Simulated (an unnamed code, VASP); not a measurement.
# Cross-check of RbCl between VASP and the unnamed code

One calculation is typed for both programs; each brings its own data sets and cutoff. How far apart do they land? The cell is taken from a series of runs on this material, whose earlier steps may have relaxed or scaled it; both programs get it as it stands.

Program: the unnamed code. Level of theory: plane waves, with VASP 6.6.1 beside it; single point at PBEsol. Results are calculated unless marked as measured.

**1. Set-up**

The structure is cubic, space group Fm-3m (No. 225). Conventional cell: a = 6.548 Å, b = 6.548 Å, c = 6.548 Å, α = 90.00°, β = 90.00°, γ = 90.00°. Nearest to Rb lie 6 Cl at 3.27 Å. Nearest to Cl lie 6 Rb at 3.27 Å. Farther neighbours and most contacts between anions are not listed.

**2. The unnamed code: single point, PBEsol**

The unnamed code runs on its default PAW (the set named soft_2) files.

A single point gives forces, pressure and levels at one fixed geometry, so differences don't come from the geometry; what else differs is listed under the comparison.

Input file input.yaml:

```yaml
crystal:
  lattice:
    - [0.0, 3.274, 3.274]
    - [3.274, 0.0, 3.274]
    - [3.274, 3.274, 0.0]
  atoms:
    - { symbol: Rb, position: [0.0, 0.0, 0.0] }
    - { symbol: Cl, position: [0.5, 0.5, 0.5] }
hamiltonian:
  xc: pbesol
  pseudopotentials: { kind: paw }
kpoints:
  mp_grid: { grid: [9, 9, 9] }
scf:
  occupations: { method: gaussian, width: 0.05 }
  n_extra_bands: 4
output:
  forces: true
  stress: true
  eigenvalues: true
  write_density: true
  write_potential: true
  elf: true
  volumetric_format: npy
```

Started as:

```console
$ dft run input.yaml --threads 2 --pin off --max-ram 4608MiB --backend cpu --events-out ev --progress --plain --runs-dir out
```

Numbers of over 12 decimals in the logs are rounded to 6 here.

The program printed:

```text
scf.n_extra_bands = 4 over 8 filled bands (N_el = 16.0): the run solves 12 bands
Engine: dft, aarch64-unknown-linux-gnu
Pseudopotentials: kind: paw
Pseudopotential: Rb, paw, valence charge 9, recommended cutoff 420 eV (normal), Rb.paw
Pseudopotential: Cl, paw, valence charge 7, recommended cutoff 420 eV (normal), Cl.paw
Functional definition: PBEsol
  exchange = pbesol_x
  correlation = pbesol_c
Crystal: 2 atoms, lattice volume = 70.189 Å³
Basis set: ecut = 420 eV, 1363 PW (Γ), exchange–correlation on 64×64×64 points (8 copies of the dense FFT grid, shifted against one another)
Bands: 12, of which v1, the nominal top of the filled ones, is band 8 counted from 1 (7 counted from 0)
Symmetry: 48 space group operations
Space group: Fm-3m (ITA 225), of the structure as read, at distance tolerance 4.1e-5 Å
k-points: 35 of 729
Non-local potential: Rb, projectors of the file, l = 0: 3, l = 1: 2, l = 2: 2
Non-local potential: Cl, projectors of the file, l = 0: 2, l = 1: 2, l = 2: 2
PAW form: soft (Blöchl's): semilocal exchange-correlation on the pseudo side does not see the compensation charge
PAW frozen core: Rb, regenerated for the run's functional, and the local potential with it (the file was generated under x = pbe(κ = 0.804, μ = 0.219515), c = pbe(β = 0.066725))
PAW frozen core: Cl, regenerated for the run's functional, and the local potential with it (the file was generated under x = pbe(κ = 0.804, μ = 0.219515), c = pbe(β = 0.066725))
PAW one-centre angular grid: Rb, 110 points (default); XC on 64 Gauss nodes
PAW one-centre angular grid: Cl, 110 points (default); XC on 64 Gauss nodes
Initial density: superposition of atomic densities (neutral atoms: chi_scale 0, normalization atom), corrected by the library's trained network
Initial wavefunctions: pseudopotential atomic-orbital guess
Functional: x = pbesol(κ = 0.804, μ = 0.123457), c = pbesol(β = 0.046)
SCF iter   1: F=—  HF=-4281.684687 eV  |F-HF|=—  |Δ(HF+E_count)|=         —  Δρ=2.87e-3  dr2=9.18e-3  ethr=1.77e-3  ⟨swp⟩=8.2  Hψ=3009  notcnv=0
preconditioner: auto → none  [insulator: Δε(μ)=4.816 eV  Ē_g=13.664 eV  σ=0.050 eV  W_gap=1.00  n_scr=14 (ndim 8)  ℏωp=16.6 eV  f_vac=0.096  D(μ)=0.00/eV (n_scr^D=0)  ε∞_Penn≈2.5]
SCF iter   2: F=—  HF=-4281.682267 eV  |F-HF|=—  |Δ(HF+E_count)|=   2.42e-3  Δρ=9.39e-4  dr2=3.94e-4  ethr=5.74e-5  ⟨swp⟩=2.0  Hψ=1024  notcnv=0
SCF iter   3: F=—  HF=-4281.682195 eV  |F-HF|=—  |Δ(HF+E_count)|=   7.17e-5  Δρ=4.06e-4  dr2=6.56e-5  ethr=2.47e-6  ⟨swp⟩=2.1  Hψ=541  notcnv=0
SCF iter   4: F=—  HF=-4281.682202 eV  |F-HF|=—  |Δ(HF+E_count)|=   7.24e-6  Δρ=8.29e-5  dr2=3.11e-6  ethr=4.10e-7  ⟨swp⟩=1.1  Hψ=434  notcnv=0
iter 5 did not close the SCF: its close was put off for the readings that it lacked (scf_convergence_deferred on its scf_iter line)
SCF iter   5: F=-4281.682203 eV  HF=-4281.682203 eV  |F-HF|=1.89e-8  |Δ(HF+E_count)|=   3.35e-7  Δρ=8.85e-6  dr2=3.98e-8  ethr=1.94e-8  ⟨swp⟩=2.0  Hψ=607  notcnv=0
SCF iter   6: F=-4281.682203 eV  HF=-4281.682203 eV  |F-HF|=6.22e-10  |Δ(HF+E_count)|=   2.17e-8  Δρ=8.14e-7  dr2=2.29e-10  ethr=2.49e-10  ⟨swp⟩=7.0  Hψ=2659  notcnv=0
SCF 1 converged in 6 iterations: F = -4281.682203 eV  dr2 = 2.29e-10
  greatest PAW one-centre occupation: 0.973 electrons in one spin orbital (limit 2), on the Rb atom at site 0 (counted from 0), in its partial waves of l = 0
SCF converged after 6 iterations
Free energy (F): -4281.682203 eV
Harris-Foulkes:  -4281.682203 eV  (|F-HF|=6.22e-10)
Internal energy: -4281.682203 eV  (E = F + TS)
E sigma→0 (E₀):  -4281.682203 eV
Fermi energy:    3.471622 eV
--- Per-component energies (eV) ---
  E_band       = -105.034113
  E_kinetic    = 354.458057
  E_local      = -804.045465  (includes V_loc(G=0)·N_el)
  E_nonlocal   = 203.574495
  E_hartree    = 217.496229
  E_xc         = -235.945350
  E_vxc        = -258.559774  (∫ρ·V_xc dr)
  E_paw        = -3211.083546  (= ΣΔE_a)
  E_vpaw       = -35.454016  (= ΣTr[D̂ρ^β])
  E_aug_tail   = 0.000093  (compensation charges beyond the density's cutoff)
  E_ewald      = -806.338818
  E_core_change = 0.202103  (= ΣΔE_core)
  E_smearing   = -0.000000  (= −TS)
  E_closure    = 0.000000  (closes the sum)
  Σ components = -4281.682203   (vs F -4281.682203, Δ=0.00e0)
--- Forces (eV/Å), atoms counted from 1 ---
  atom   1  Rb    -0.00000000     0.00000000     0.00000000
  atom   2  Cl     0.00000000    -0.00000000    -0.00000000
  max |Σ_I F_I| component: 1.56e-29 eV/Å
--- Stress (GPa, compression-positive) ---
       -0.036363      -0.000000      -0.000000
        0.000000      -0.036363       0.000000
       -0.000000       0.000000      -0.036363
  P = ⅓ Tr σ = -0.0364 GPa (-0.364 kbar)
--- Band table (eV; the first three rows and the last of 35) ---
  k-point 0: bands = [... 4 lower, -6.8683, 1.0259, 1.0259, 1.0259, 5.9168, 8.9294, 8.9294, 8.9294]
  k-point 1: bands = [... 4 lower, -6.8647, 0.8927, 0.9808, 0.9808, 6.2154, 8.8249, 9.0867, 9.0867]
  k-point 2: bands = [... 4 lower, -6.8556, 0.5960, 0.8705, 0.8705, 6.9782, 8.6997, 9.5453, 9.5453]
  k-point 34: bands = [... 4 lower, -6.8580, 0.5443, 0.7494, 0.8046, 8.3363, 8.8676, 10.1706, 10.6407]
```

Elapsed: 2.6 s, on 2 threads of Arm Neoverse N1, shared host; peak memory 0.31 GiB.

Reading the cycles: dr2 is the Hartree energy of the density residual (eV), the measure of convergence; HF is the Harris–Foulkes estimate of the energy, which meets the free energy F at convergence.

The run ends at a pressure of -0.04 GPa.

**3. VASP: single point, PBEsol**

The same cell, functional, mesh and smearing now go to VASP, with its own data sets and cutoff.

Lines of VASP's logs that name or quote its potential files are left out.

Input file INCAR:

```
SYSTEM = RbCl
PREC = Accurate
ENCUT = 520
EDIFF = 1E-06
NELM = 100
ISMEAR = 0
SIGMA = 0.05
LREAL = .FALSE.
ALGO = Normal
GGA = PS
NBANDS = 14
LORBIT = 11
LWAVE = .FALSE.
LCHARG = .FALSE.
KPAR = 2
ISIF = 2
```

Input file POSCAR:

```
RbCl
1.0
    0.0000000000      3.2740000000      3.2740000000
    3.2740000000      0.0000000000      3.2740000000
    3.2740000000      3.2740000000      0.0000000000
Rb Cl
1 1
Direct
    0.0000000000      0.0000000000      0.0000000000
    0.5000000000      0.5000000000      0.5000000000
```

Input file KPOINTS:

```
Automatic mesh
0
Gamma
9 9 9
0 0 0
```

Potentials, in the order of the species: Rb_sv_GW and Cl_GW (PBE family, release 64).

Started as:

```console
$ mpirun -np 2 vasp_std
```

The program printed:

```text
[banner, memory and clock lines left out]
running    2 mpi-ranks, on    1 nodes
 distrk:  each k-point on    1 cores,    2 groups
 distr:  one band on    1 cores,    1 groups

 POSCAR found type information on POSCAR RbCl
 POSCAR found :  2 types and       2 ions
|                                                                             |
|               ----> ADVICE to this user running VASP <----                  |
|                                                                             |
|     You enforced a specific xc type in the INCAR file but a different       |
|     [... a line on the potential file left out ...]
|     I HOPE YOU KNOW WHAT YOU ARE DOING!                                     |
|                                                                             |

 LDA part: xc-table for (Slater+PW92), standard interpolation
 POSCAR, INCAR and KPOINTS ok, starting setup
 FFT: planning ... GRIDC
 FFT: planning ... GRID_SOFT
 FFT: planning ... GRID
 WAVECAR not read
 entering main loop
       N       E                     dE             d eps       ncg     rms          rms(c)
DAV:   1     0.974651946065E+02    0.97465E+02   -0.64760E+03   980   0.965E+02
DAV:   2    -0.246243571419E+01   -0.99928E+02   -0.90669E+02  1446   0.176E+02
DAV:   3    -0.930595366239E+01   -0.68435E+01   -0.68068E+01  1304   0.536E+01
DAV:   4    -0.957895224518E+01   -0.27300E+00   -0.27292E+00  1724   0.893E+00
DAV:   5    -0.958001505216E+01   -0.10628E-02   -0.10628E-02  1328   0.614E-01    0.346E+00
DAV:   6    -0.915073055362E+01    0.42928E+00   -0.59163E-01  1190   0.439E+00    0.383E+00
DAV:   7    -0.910045268493E+01    0.50278E-01   -0.11964E-01  1286   0.199E+00    0.230E+00
DAV:   8    -0.910360788595E+01   -0.31552E-02   -0.20715E-02  1762   0.109E+00    0.111E+00
DAV:   9    -0.910364029291E+01   -0.32407E-04   -0.23828E-04  1298   0.120E-01    0.133E+00
DAV:  10    -0.910550858308E+01   -0.18683E-02   -0.34590E-03   992   0.422E-01    0.458E-01
DAV:  11    -0.910555712652E+01   -0.48543E-04   -0.24381E-04  1864   0.796E-02    0.307E-01
DAV:  12    -0.910556159663E+01   -0.44701E-05   -0.67558E-06  1250   0.184E-02    0.336E-01
DAV:  13    -0.910559153757E+01   -0.29941E-04   -0.66395E-05   980   0.621E-02    0.194E-01
DAV:  14    -0.910559310507E+01   -0.15675E-05   -0.36563E-06  1476   0.144E-02    0.119E-01
DAV:  15    -0.910559218027E+01    0.92480E-06   -0.19663E-06  1100   0.138E-02
   1 F= -.91055922E+01 E0= -.91055922E+01  d E =-.877059E-20
```

OUTCAR, selected parts (step 3):

```text
ion  position               nearest neighbor table
   1  0.000  0.000  0.000-
   2  0.500  0.500  0.500-

  LATTYP: Found a face centered cubic cell.
 ALAT       =     6.5480000000

 Subroutine GETGRP returns: Found 48 space group operations
 (whereof 48 operations were pure point group operations)

The static configuration has the point symmetry O_h .

 Found     35 irreducible k-points:

   k-points           NKPTS =     35   k-points in BZ     NKDIM =     35   number of bands    NBANDS=     14

   dimension x,y,z NGX =    36 NGY =   36 NGZ =   36
   dimension x,y,z NGXF=    72 NGYF=   72 NGZF=   72

   ENCUT  =  520.0 eV  38.22 Ry    6.18 a.u.   8.61  8.61  8.61*2*pi/ulx,y,z

   NELECT =      16.0000    total number of electrons

 k-points in reciprocal lattice and weights: Automatic mesh
   0.00000000  0.00000000  0.00000000       0.001
   0.11111111  0.00000000  0.00000000       0.011
   0.22222222  0.00000000  0.00000000       0.011
   0.33333333  0.00000000  0.00000000       0.011
   0.44444444  0.00000000  0.00000000       0.011
   0.11111111  0.11111111  0.00000000       0.008
   0.22222222  0.11111111  0.00000000       0.033
   0.33333333  0.11111111  0.00000000       0.033
   0.44444444  0.11111111  0.00000000       0.033
[...]
-0.33333333  0.44444444  0.11111111       0.033
  -0.33333333  0.44444444  0.22222222       0.033

 average (electrostatic) potential at core
       1 -55.3028       2 -84.2197

 E-fermi :  -0.9869

 k-point     1 :       0.0000    0.0000    0.0000
  band No.  band energies     occupation
    ...
      4      -9.1844      2.00000
      5      -9.1844      2.00000
      6      -1.2916      2.00000
      7      -1.2916      2.00000
      8      -1.2916      2.00000
      9       3.5981      0.00000
     10       6.6096      0.00000
     11       6.6096      0.00000
     12       6.6096      0.00000
     13       7.5861      0.00000
    ...

 k-point     2 :       0.1111    0.0000    0.0000
  band No.  band energies     occupation
    ...
      4      -9.1859      2.00000
      5      -9.1807      2.00000
      6      -1.4248      2.00000
      7      -1.3367      2.00000
      8      -1.3367      2.00000
      9       3.8969      0.00000
     10       6.5050      0.00000
     11       6.7669      0.00000
     12       6.7669      0.00000
     13       7.7765      0.00000
    ...

 k-point     3 :       0.2222    0.0000    0.0000
  band No.  band energies     occupation
    ...
      4      -9.1897      2.00000
      5      -9.1717      2.00000
      6      -1.7217      2.00000
      7      -1.4471      2.00000
      8      -1.4471      2.00000
      9       4.6601      0.00000
     10       6.3797      0.00000
     11       7.2257      0.00000
     12       7.2257      0.00000
     13       8.3082      0.00000
    ...

  Total       -0.0266419     -0.0266419     -0.0266419      0.0000000      0.0000000      0.0000000
  in kB       -0.6081485     -0.6081485     -0.6081485      0.0000000      0.0000000      0.0000000
  external PRESSURE =      -0.6081485 kB  Pullay stress =       0.0000000 kB

  energy-cutoff  :      520.00
  volume of cell :       70.19
      direct lattice vectors                 reciprocal lattice vectors
     0.000000000  3.274000000  3.274000000    -0.152718387  0.152718387  0.152718387
     3.274000000  0.000000000  3.274000000     0.152718387 -0.152718387  0.152718387
     3.274000000  3.274000000  0.000000000     0.152718387  0.152718387 -0.152718387

 POSITION                                       TOTAL-FORCE (eV/Angst)
 -----------------------------------------------------------------------------------
      0.00000      0.00000      0.00000        -0.000000     -0.000000      0.000000
      3.27400      3.27400      3.27400         0.000000      0.000000     -0.000000
 -----------------------------------------------------------------------------------
    total drift:                                0.000000      0.000000      0.000000

  FREE ENERGIE OF THE ION-ELECTRON SYSTEM (eV)
  ---------------------------------------------------
  free  energy   TOTEN  =        -9.1055921803 eV

  energy  without entropy=       -9.1055921803  energy(sigma->0) =       -9.10559218

 total charge
# of ion       s       p       d       f       tot
--------------------------------------------------
    1        2.193   5.660   0.054   0.005   7.912
    2        1.569   3.501   0.001   0.000   5.071
--------------------------------------------------
tot          3.762   9.161   0.056   0.005  12.983

[... 3 further parts left out ...]
```

The run ends at a pressure of -0.06 GPa.

**4. Comparison**

Known differences besides the PAW data sets themselves: the cutoff is 420 eV in the unnamed code and 520 eV in VASP; the unnamed code makes its cores anew for this functional, VASP keeps those of its PBE data sets; VASP leaves aspherical gradient terms in its spheres out (LASPH is not set), the unnamed code keeps them. Total energies have different zeros and are not compared.

Both answers:

```
              quantity  unnamed  VASP  difference
        pressure (GPa)   -0.04  -0.06       +0.02
gap on the k mesh (eV)   4.891  4.890      +0.001
```

**5. Further runs**

How far does this hang on the set-up? Further runs change one program's set-up at a time, as the table lists.

```
                                                          run  difference in gap on the k mesh (eV)
                                                     as above                                0.0013
VASP with the data sets Rb_sv and Cl_h and a cutoff of 660 eV                                0.0033
```

**6. Summary of results**

```yaml
difference_in_gap_on_the_k_mesh_single_point_pbesol: 0.0013 eV
```

**Reading.** The difference in gap on the k mesh is 0.0013 eV (single point, PBEsol), within the 0.08 eV picked in this series as the mark of a large difference. For single point, PBEsol: no further run halves the difference in gap on the k mesh (one raises it to 0.0033 eV). Differences of this kind measure data sets and numerical settings, not the functional's error against experiment.

[Lines on the potential files, build, host, timing and source positions are cut from VASP's logs without a mark.]

[Logs are printed without paths, hosts, clocks, repeated set-up lines and the standing remarks that a program may print on its own settings, such as how far it seeks lower states.]

[Hosts, paths, dates, database ids (printed as entryN), source tags and the programs' standing remarks are cut or masked in the printed files.]
